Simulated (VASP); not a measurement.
Write an ASE script for VASP 6.6.1 that does the following.

```
Task                   : single point
Functional             : PBE
Potentials or basis    : VASP PAW PBE potentials, release 64 (Au, Zr_sv)
Cutoff                 : 520 eV
k mesh                 : 11 × 11 × 11
Occupations            : gaussian, width 0.05 eV
Spin                   : no spin polarisation
Further INCAR settings : ALGO = Normal; EDIFF = 1.00e-06
```

The structure of Zr2Au lies in Zr2Au.cif:

```cif
data_Zr2Au
_cell_length_a 3.27200000
_cell_length_b 3.27200000
_cell_length_c 11.50000000
_cell_angle_alpha 90.00000000
_cell_angle_beta 90.00000000
_cell_angle_gamma 90.00000000
_space_group_name_H-M_alt 'I4/mmm'
_space_group_name_Hall '-I 4 2'
_space_group_IT_number 139
loop_
_space_group_symop_operation_xyz
'x,y,z'
'-x,-y,-z'
'-y,x,z'
'y,-x,-z'
'-x,-y,z'
'x,y,-z'
'y,-x,z'
'-y,x,-z'
'x,-y,-z'
'-x,y,z'
'-y,-x,-z'
'y,x,z'
'-x,y,-z'
'x,-y,z'
'y,x,-z'
'-y,-x,z'
'x+1/2,y+1/2,z+1/2'
'-x+1/2,-y+1/2,-z+1/2'
'-y+1/2,x+1/2,z+1/2'
'y+1/2,-x+1/2,-z+1/2'
'-x+1/2,-y+1/2,z+1/2'
'x+1/2,y+1/2,-z+1/2'
'y+1/2,-x+1/2,z+1/2'
'-y+1/2,x+1/2,-z+1/2'
'x+1/2,-y+1/2,-z+1/2'
'-x+1/2,y+1/2,z+1/2'
'-y+1/2,-x+1/2,-z+1/2'
'y+1/2,x+1/2,z+1/2'
'-x+1/2,y+1/2,-z+1/2'
'x+1/2,-y+1/2,z+1/2'
'y+1/2,x+1/2,-z+1/2'
'-y+1/2,-x+1/2,z+1/2'
loop_
_atom_site_label
_atom_site_type_symbol
_atom_site_symmetry_multiplicity
_atom_site_Wyckoff_symbol
_atom_site_fract_x
_atom_site_fract_y
_atom_site_fract_z
_atom_site_occupancy
Au1 Au 2 a 0.0000000000 0.0000000000 0.0000000000 1
Zr1 Zr 4 e 0.5000000000 0.5000000000 0.1600000000 1
```

These files were run (other wordings do the same):

run.py

```python
from ase.calculators.vasp import Vasp
from ase.dft.bandgap import bandgap
from ase.io import read

atoms = read('Zr2Au.cif', primitive_cell=True, subtrans_included=False)
calc = Vasp(
    directory='calc',
    xc='pbe',
    pp='PBE',
    setups='materialsproject',
    prec='Accurate',
    encut=520,
    ediff=1e-06,
    ismear=0,
    sigma=0.05,
    lreal=False,
    lasph=True,
    nelm=60,
    algo='Normal',
    isif=2,
    lwave=False,
    lcharg=True,
    lelf=True,
    lvhar=True,
    kpts=[11, 11, 11],
    gamma=True,
)
atoms.calc = calc

print('energy (eV):', atoms.get_potential_energy())
print('free energy (eV):', atoms.get_potential_energy(force_consistent=True))
print('forces (eV/A):')
print(atoms.get_forces())
print('stress (eV/A^3, Voigt):', atoms.get_stress())
print('Fermi level (eV):', calc.get_fermi_level())
gap, top, bottom = bandgap(calc)
print('band gap (eV):', gap, 'from (spin, k, band)', top, 'to', bottom)
```

Potentials or basis: VASP PAW PBE potentials, release 64 (Au, Zr_sv).

Command:

```sh
$ python run.py
```

It gave:

- Pressure: 4.9 GPa
- Largest force: 0.091 eV/Å
- Band gap on the k mesh: none (metal or under the smearing width)

Wall time 7.1 min on 1 thread of AMD EPYC 7R13 Processor (Zen 3), on a shared host, peak memory 0.39 GiB.
